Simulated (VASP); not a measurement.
# FeP4 (C2/c) in VASP: single point with PBEsol

Aim: the single point of FeP4 with PBEsol.

Everything below comes from runs of VASP 6.6.1. Logs are shortened: lines on timing, memory, paths and dates and some standing lists are left out, and cuts for length are marked.

## Step 1: The cell of the first run

The structure is monoclinic, space group C2/c (No. 15). The conventional cell has a = 5.011 Å, b = 10.301 Å, c = 10.983 Å, α = 90.00°, β = 90.90°, γ = 90.00°. Within 2.9 Å of Fe (site symmetry 2) lie 6 P at 2.16 to 2.23 Å. Fe (site symmetry -1) has 6 P at 2.17 to 2.29 Å within 2.9 Å. P (site symmetry 1) has 1 Fe at 2.17 Å and 3 P at 2.20 to 2.28 Å within 2.9 Å. P (site symmetry 1) has 3 P at 2.20 to 2.79 Å and 2 Fe at 2.21 to 2.23 Å within 2.9 Å. P (site symmetry 1) has 1 Fe at 2.16 Å and 3 P at 2.18 to 2.25 Å within 2.9 Å. P (site symmetry 1) has 2 Fe at 2.23 to 2.29 Å and 10 P at 2.25 to 3.27 Å within 3.3 Å.

## Step 2: Single point, PBEsol

Input file INCAR:

```
SYSTEM = FeP4
PREC = Accurate ; ENCUT = 520
EDIFF = 1E-6 ; ISMEAR = -1
SIGMA = 0.01 ; LREAL = Auto
LASPH = .True. ; NELM = 60
ALGO = Normal ; ISIF = 2
LWAVE = .False. ; LCHARG = .False.
GGA = PS ; NBANDS = 72
```

Input file KPOINTS:

```
regular mesh
0
Gamma
  6 6 3
  0 0 0
```

Input file POSCAR:

```
FeP4
1.0
    2.5056685813     -5.1503236588      0.0067575141
    2.5056685813      5.1503236588      0.0067575141
   -0.2011966369      0.0000000000     10.9815130223
Fe P
4 16
Direct
    0.0748891006      0.9251108994      0.2500000000
    0.9251108994      0.0748891006      0.7500000000
    0.0000000000      0.5000000000      0.0000000000
    0.5000000000      0.0000000000      0.5000000000
    0.5449804642      0.3370407829      0.9761165628
    0.3370407829      0.5449804642      0.4761165628
    0.8689846477      0.0563079308      0.9494043298
    0.9436920692      0.1310153523      0.5505956702
    0.4550195358      0.6629592171      0.0238834372
    0.3700193230      0.2241143223      0.7838626078
    0.2241143223      0.3700193230      0.2838626078
    0.0563079308      0.8689846477      0.4494043298
    0.5276481181      0.0674826301      0.2938460671
    0.6299806770      0.7758856777      0.2161373922
    0.6629592171      0.4550195358      0.5238834372
    0.7758856777      0.6299806770      0.7161373922
    0.0674826301      0.5276481181      0.7938460671
    0.1310153523      0.9436920692      0.0505956702
    0.9325173699      0.4723518819      0.2061539329
    0.4723518819      0.9325173699      0.7061539329
```

Potentials or basis: VASP PAW PBE potentials, release 64 (Fe, P).

Command:

```console
cat potpaw_PBE.64/Fe/POTCAR potpaw_PBE.64/P/POTCAR > POTCAR
mpirun -np 1 vasp_std > vasp.out
```

OUTCAR:

```text
SYSTEM = FeP4
   PREC = Accurate
   ENCUT = 520
   EDIFF = 1E-6
   ISMEAR = -1
   LREAL = Auto
   LASPH = .True.
   NELM = 60
   ISIF = 2
   GGA = PS

 ion  position               nearest neighbor table
   1  0.075  0.925  0.250-  11 2.16  14 2.16  12 2.21  18 2.21  13 2.23  19 2.23
   2  0.925  0.075  0.750-  10 2.16  16 2.16   7 2.21   8 2.21  17 2.23  20 2.23
   3  0.000  0.500  0.000-   5 2.17   9 2.17   7 2.23  18 2.23  17 2.29  19 2.29
   4  0.500  0.000  0.500-   6 2.17  15 2.17  12 2.23   8 2.23  13 2.29  20 2.29
   5  0.545  0.337  0.976-   3 2.17  18 2.20  10 2.24   9 2.28
   6  0.337  0.545  0.476-   4 2.17   8 2.20  11 2.24  15 2.28
   7  0.869  0.056  0.949-   9 2.20   2 2.21   3 2.23  18 2.26  17 2.79
   8  0.944  0.131  0.551-   6 2.20   2 2.21   4 2.23  12 2.26  20 2.79
   9  0.455  0.663  0.024-   3 2.17   7 2.20  14 2.24   5 2.28
  10  0.370  0.224  0.784-   2 2.16  16 2.18   5 2.24  20 2.25
  11  0.224  0.370  0.284-   1 2.16  14 2.18   6 2.24  19 2.25
  12  0.056  0.869  0.449-  15 2.20   1 2.21   4 2.23   8 2.26  13 2.79
  13  0.528  0.067  0.294-   1 2.23  14 2.25  19 2.26   4 2.29  12 2.79
  14  0.630  0.776  0.216-   1 2.16  11 2.18   9 2.24  13 2.25
  15  0.663  0.455  0.524-   4 2.17  12 2.20  16 2.24   6 2.28
  16  0.776  0.630  0.716-   2 2.16  10 2.18  15 2.24  17 2.25
  17  0.067  0.528  0.794-   2 2.23  16 2.25  20 2.26   3 2.29   7 2.79
  18  0.131  0.944  0.051-   5 2.20   1 2.21   3 2.23   7 2.26  19 2.79
  19  0.933  0.472  0.206-   1 2.23  11 2.25  13 2.26   3 2.29  18 2.79
  20  0.472  0.933  0.706-   2 2.23  10 2.25  17 2.26   4 2.29   8 2.79

  LATTYP: Found a base centered monoclinic cell.
 ALAT       =     5.0113553868
 B/A-ratio  =     2.0554613518
 C/A-ratio  =     2.1916936879
 COS(beta)  =    -0.0156218258

  Lattice vectors:

 A1 = (   2.5056685813,  -5.1503236588,   0.0067575141)
 A2 = (   2.5056685813,   5.1503236588,   0.0067575141)
 A3 = (  -0.2011966369,   0.0000000000,  10.9815130223)

Analysis of symmetry for initial positions (statically):
=====================================================================
 Subroutine PRICEL returns:
 Original cell was already a primitive cell.

 Routine SETGRP: Setting up the symmetry group for a
 base centered monoclinic supercell.

 Subroutine GETGRP returns: Found  4 space group operations
 (whereof  2 operations were pure point group operations)
 out of a pool of  4 trial point group operations.

The static configuration has the point symmetry S_2 .
 The point group associated with its full space group is C_2h.

Analysis of symmetry for dynamics (positions and initial velocities):
=====================================================================
 Subroutine PRICEL returns:
 Original cell was already a primitive cell.

 Routine SETGRP: Setting up the symmetry group for a
 base centered monoclinic supercell.

 Subroutine GETGRP returns: Found  4 space group operations
 (whereof  2 operations were pure point group operations)
 out of a pool of  4 trial point group operations.

The dynamic configuration has the point symmetry S_2 .
 The point group associated with its full space group is C_2h.

 Subroutine INISYM returns: Found  4 space group operations
 (whereof  2 operations are pure point group operations),
 and found     1 'primitive' translations

----------------------------------------------------------------------------------------

                                     Primitive cell

  volume of cell :     283.4469

  direct lattice vectors                    reciprocal lattice vectors
     2.505668581 -5.150323659  0.006757514     0.199537680 -0.097081277  0.003655809
     2.505668581  5.150323659  0.006757514     0.199537680  0.097081277  0.003655809
    -0.201196637  0.000000000 10.981513022    -0.000245572  0.000000000  0.091057634

  length of vectors
     5.727499847  5.727499847 10.983355969     0.221931127  0.221931127  0.091057965

  position of ions in fractional coordinates (direct lattice)
     0.074889101  0.925110899  0.250000000
     0.925110899  0.074889101  0.750000000
     0.000000000  0.500000000  0.000000000
     0.500000000  0.000000000  0.500000000
     0.544980464  0.337040783  0.976116563
     0.337040783  0.544980464  0.476116563
[... 12 lines left out ...]
     0.932517370  0.472351882  0.206153933
     0.472351882  0.932517370  0.706153933

  ion indices of the primitive-cell ions
   primitive index   ion index
                 1           1
                 2           2
                 3           3
                 4           4
                 5           5
                 6           6
[... 12 lines left out ...]
                19          19
                20          20

----------------------------------------------------------------------------------------

 KPOINTS: regular mesh

Automatic generation of k-mesh.
 Grid dimensions read from file:
 generate k-points for:    6    6    3

 Generating k-lattice:

  Cartesian coordinates                     Fractional coordinates (reciprocal lattice)
     0.033256280 -0.016180213  0.000609301     0.166666667  0.000000000  0.000000000
     0.033256280  0.016180213  0.000609301     0.000000000  0.166666667  0.000000000
    -0.000081857  0.000000000  0.030352545     0.000000000  0.000000000  0.333333333

  Length of vectors
     0.036988521  0.036988521  0.030352655

  Shift w.r.t. Gamma in fractional coordinates (k-lattice)
     0.000000000  0.000000000  0.000000000

 Subroutine IBZKPT returns following result:
 ===========================================

 Found     34 irreducible k-points:

 Following reciprocal coordinates:
            Coordinates               Weight
  0.000000  0.000000  0.000000      1.000000
  0.166667 -0.000000  0.000000      4.000000
  0.333333 -0.000000  0.000000      4.000000
  0.500000 -0.000000  0.000000      2.000000
  0.166667  0.166667  0.000000      2.000000
  0.333333  0.166667  0.000000      4.000000
[... 16 lines left out ...]
 -0.333333  0.166667  0.333333      4.000000
 -0.166667  0.166667  0.333333      4.000000
 [... further k-points ...]
   k-points           NKPTS =     34   k-points in BZ     NKDIM =     34   number of bands    NBANDS=     72
   number of dos      NEDOS =    301   number of ions     NIONS =     20
   total plane-waves  NPLWV = 193536
   dimension x,y,z NGX =    48 NGY =   48 NGZ =   84
   dimension x,y,z NGXF=    96 NGYF=   96 NGZF=  168
   ions per type =               4  16
   NGX,Y,Z   is equivalent  to a cutoff of  13.93, 13.93, 12.71 a.u.
   NGXF,Y,Z  is equivalent  to a cutoff of  27.86, 27.86, 25.43 a.u.
 SYSTEM =  FeP4
   PREC   = accura    normal or accurate (medium, high low for compatibility)
   ISTART =      0    job   : 0-new  1-cont  2-samecut
   ICHARG =      2    charge: 1-file 2-atom 10-const
   ISPIN  =      1    spin polarized calculation?
   LNONCOLLINEAR =      F non collinear calculations
   LSORBIT =      F    spin-orbit coupling
   LASPH  =      T    aspherical Exc in radial PAW
   ENCUT  =  520.0 eV  38.22 Ry    6.18 a.u.  10.65 10.65 20.42*2*pi/ulx,y,z
   NELM   =     60;   NELMIN=  2; NELMDL= -5     # of ELM steps
   EDIFF  = 0.1E-05   stopping-criterion for ELM
   LREAL  =      T    real-space projection
   EDIFFG = 0.1E-04   stopping-criterion for IOM
   NSW    =      0    number of steps for IOM
   IBRION =     -1    ionic relax: 0-MD 1-quasi-New 2-CG
   NFREE  =      0    steps in history (QN), initial steepest desc. (CG)
   ISIF   =      2    stress and relaxation
   ISYM   =      2    0-nonsym 1-usesym 2-fastsym
   POTIM  = 0.5000    time-step for ionic-motion
   TEBEG  =    0.0;   TEEND  =   0.0 temperature during run
   PSTRESS=    0.0 pullay stress
   NELECT =     112.0000    total number of electrons
   NUPDOWN=      -1.0000    fix difference up-down
   EMIN   =  10.00;   EMAX   =-10.00  energy-range for DOS
   EFERMI =   0.00;   METHOD = LEGACY
   ISMEAR =    -1;   SIGMA  =   0.01  broadening in eV -4-tet -1-fermi 0-gaus
   EFERMI_NEDOS =   21; number of points for ismear=-14 and -15
   IALGO  =     38    algorithm
   IMIX   =      4    mixing-type and parameters
     AMIX     =   0.40;   BMIX     =  1.00
     AMIX_MAG =   1.60;   BMIX_MAG =  1.00
  volume/ion in A,a.u.               =      14.17        95.64
  Fermi-wavevector in a.u.,A,eV,Ry     =   1.201315  2.270156 19.635354  1.443158
  Thomas-Fermi vector in A             =   2.337127
   LORBIT       =      0    0 simple, 1 ext, 2 COOP (PROOUT), +10 PAW based schemes
   GGA     = PS    functional components
   LHFCALC =     F    Hartree Fock is set to
   AEXX    =    0.0000 exact exchange contribution
   IVDW    =     0    specifies the selected vdW correction
   LEPSILON=     F    determine dielectric tensor
   LRPA    =     F    only Hartree local field effects (RPA)
 non-spin polarized calculation
  energy-cutoff  :      520.00
  volume of cell :      283.45
 maximum number of plane-waves:      7672
 NGX is ok and might be reduce to    48
   NGX = 21   NGY = 21   NGZ = 41

 number of electron     112.0000004 magnetization

 Free energy of the ion-electron system (eV)
  ---------------------------------------------------
  ext. energy  EPLUGINS =         0.00000000
  ---------------------------------------------------
  free energy    TOTEN  =      -137.56830622 eV

  energy without entropy =     -137.56830622  energy(sigma->0) =     -137.56830622

 E-fermi :   8.4731     XC(G=0): -11.4535

 val. band max:        8.2574025425   @ k =   0.3333   0.1667   0.3333
 cond. band min:       9.0697507512   @ k =   0.5000   0.5000   0.0000
 fundamental gap:      0.8123482087
 Fermi energy:         8.4731226027

 k-point     1 :       0.0000    0.0000    0.0000
  band No.  band energies     occupation
      1      -7.4625      2.00000
      2      -6.5181      2.00000
      3      -6.4914      2.00000
      4      -4.7905      2.00000
      5      -3.3867      2.00000
      6      -3.2717      2.00000
[... 60 lines left out ...]
     67      11.5407      0.00000
     68      11.6205      0.00000
[... 1631 lines left out ...]
     67      11.3865      0.00000
     68      11.5638      0.00000

 [... further k-points ...]

 [bands above 68 left out]

------------------------ aborting loop because EDIFF is reached ----------------------------------------

  FORCE on cell =-STRESS in cart. coord.  units (eV):
  Direction    XX          YY          ZZ          XY          YZ          ZX
  --------------------------------------------------------------------------------------
  -------------------------------------------------------------------------------------
  Total        0.5539731      0.5289751      0.4221961      0.0000000      0.0000000      0.0172144
  in kB        3.1313204      2.9900198      2.3864540      0.0000000      0.0000000      0.0973040
  external PRESSURE =       2.8359314 kB  Pullay stress =       0.0000000 kB

 VOLUME and BASIS-vectors are now :
 -----------------------------------------------------------------------------
  energy-cutoff  :      520.00
  volume of cell :      283.45
      direct lattice vectors                 reciprocal lattice vectors
     2.505668581 -5.150323659  0.006757514     0.199537680 -0.097081277  0.003655809
     2.505668581  5.150323659  0.006757514     0.199537680  0.097081277  0.003655809
    -0.201196637  0.000000000 10.981513022    -0.000245572  0.000000000  0.091057634

 POSITION                                       TOTAL-FORCE (eV/Angst)
 -----------------------------------------------------------------------------------
      2.45537      4.37892      2.75214         0.000000     -0.039347     -0.000000
      2.35477     -4.37892      8.24289        -0.000000      0.039347      0.000000
      1.25283      2.57516      0.00338         0.000000     -0.000000      0.000000
      1.15224     -2.57516      5.49414        -0.000000     -0.000000      0.000000
      2.01366     -1.07096     10.72520        -0.038973      0.030698     -0.005432
      2.11426      1.07096      5.23444        -0.038973     -0.030698     -0.005432
[... 12 lines left out ...]
      3.47866     -2.37000      2.27338        -0.024668     -0.025280      0.034196
      3.37806      2.37000      7.76413        -0.024668      0.025280      0.034196
 -----------------------------------------------------------------------------------
    total drift:                                0.000000      0.000000     -0.000000

  FREE ENERGIE OF THE ION-ELECTRON SYSTEM (eV)
  ---------------------------------------------------
  free  energy   TOTEN  =      -137.5683062174 eV

  energy  without entropy=     -137.5683062173  energy(sigma->0) =     -137.56830622
```

Run time: 46 min. Hardware: 1 thread of Intel Xeon Platinum 8259CL at 2.50GHz (Skylake/Cascade Lake), shared host; peak memory 0.71 GiB.

What came out:

| Quantity | Value |
| --- | --- |
| Free energy | -137.5683 eV |
| Pressure | 0.3 GPa |
| Largest force | 0.059 eV/Å |
| Band gap on the k mesh | 0.81 eV (least direct gap 0.94 eV) |

Forces on the atoms (eV/Å):
```
Fe   0.000 -0.039  0.000
Fe   0.000  0.039  0.000
Fe   0.000  0.000  0.000
Fe   0.000  0.000  0.000
P   -0.039  0.031 -0.005
P   -0.039 -0.031 -0.005
P   -0.036 -0.027  0.029
P    0.036 -0.027 -0.029
P    0.039 -0.031  0.005
P    0.046 -0.036  0.008
P    0.046  0.036  0.008
P   -0.036  0.027  0.029
P    0.025 -0.025 -0.034
P   -0.046  0.036 -0.008
P    0.039  0.031  0.005
P   -0.046 -0.036 -0.008
P    0.025  0.025 -0.034
P    0.036  0.027 -0.029
P   -0.025 -0.025  0.034
P   -0.025  0.025  0.034
```

Caveat: the PAW data sets were made with another functional, which shifts forces and pressure a little. Spin polarisation is off, so any magnetic state and its effect on volume and gap are missing.
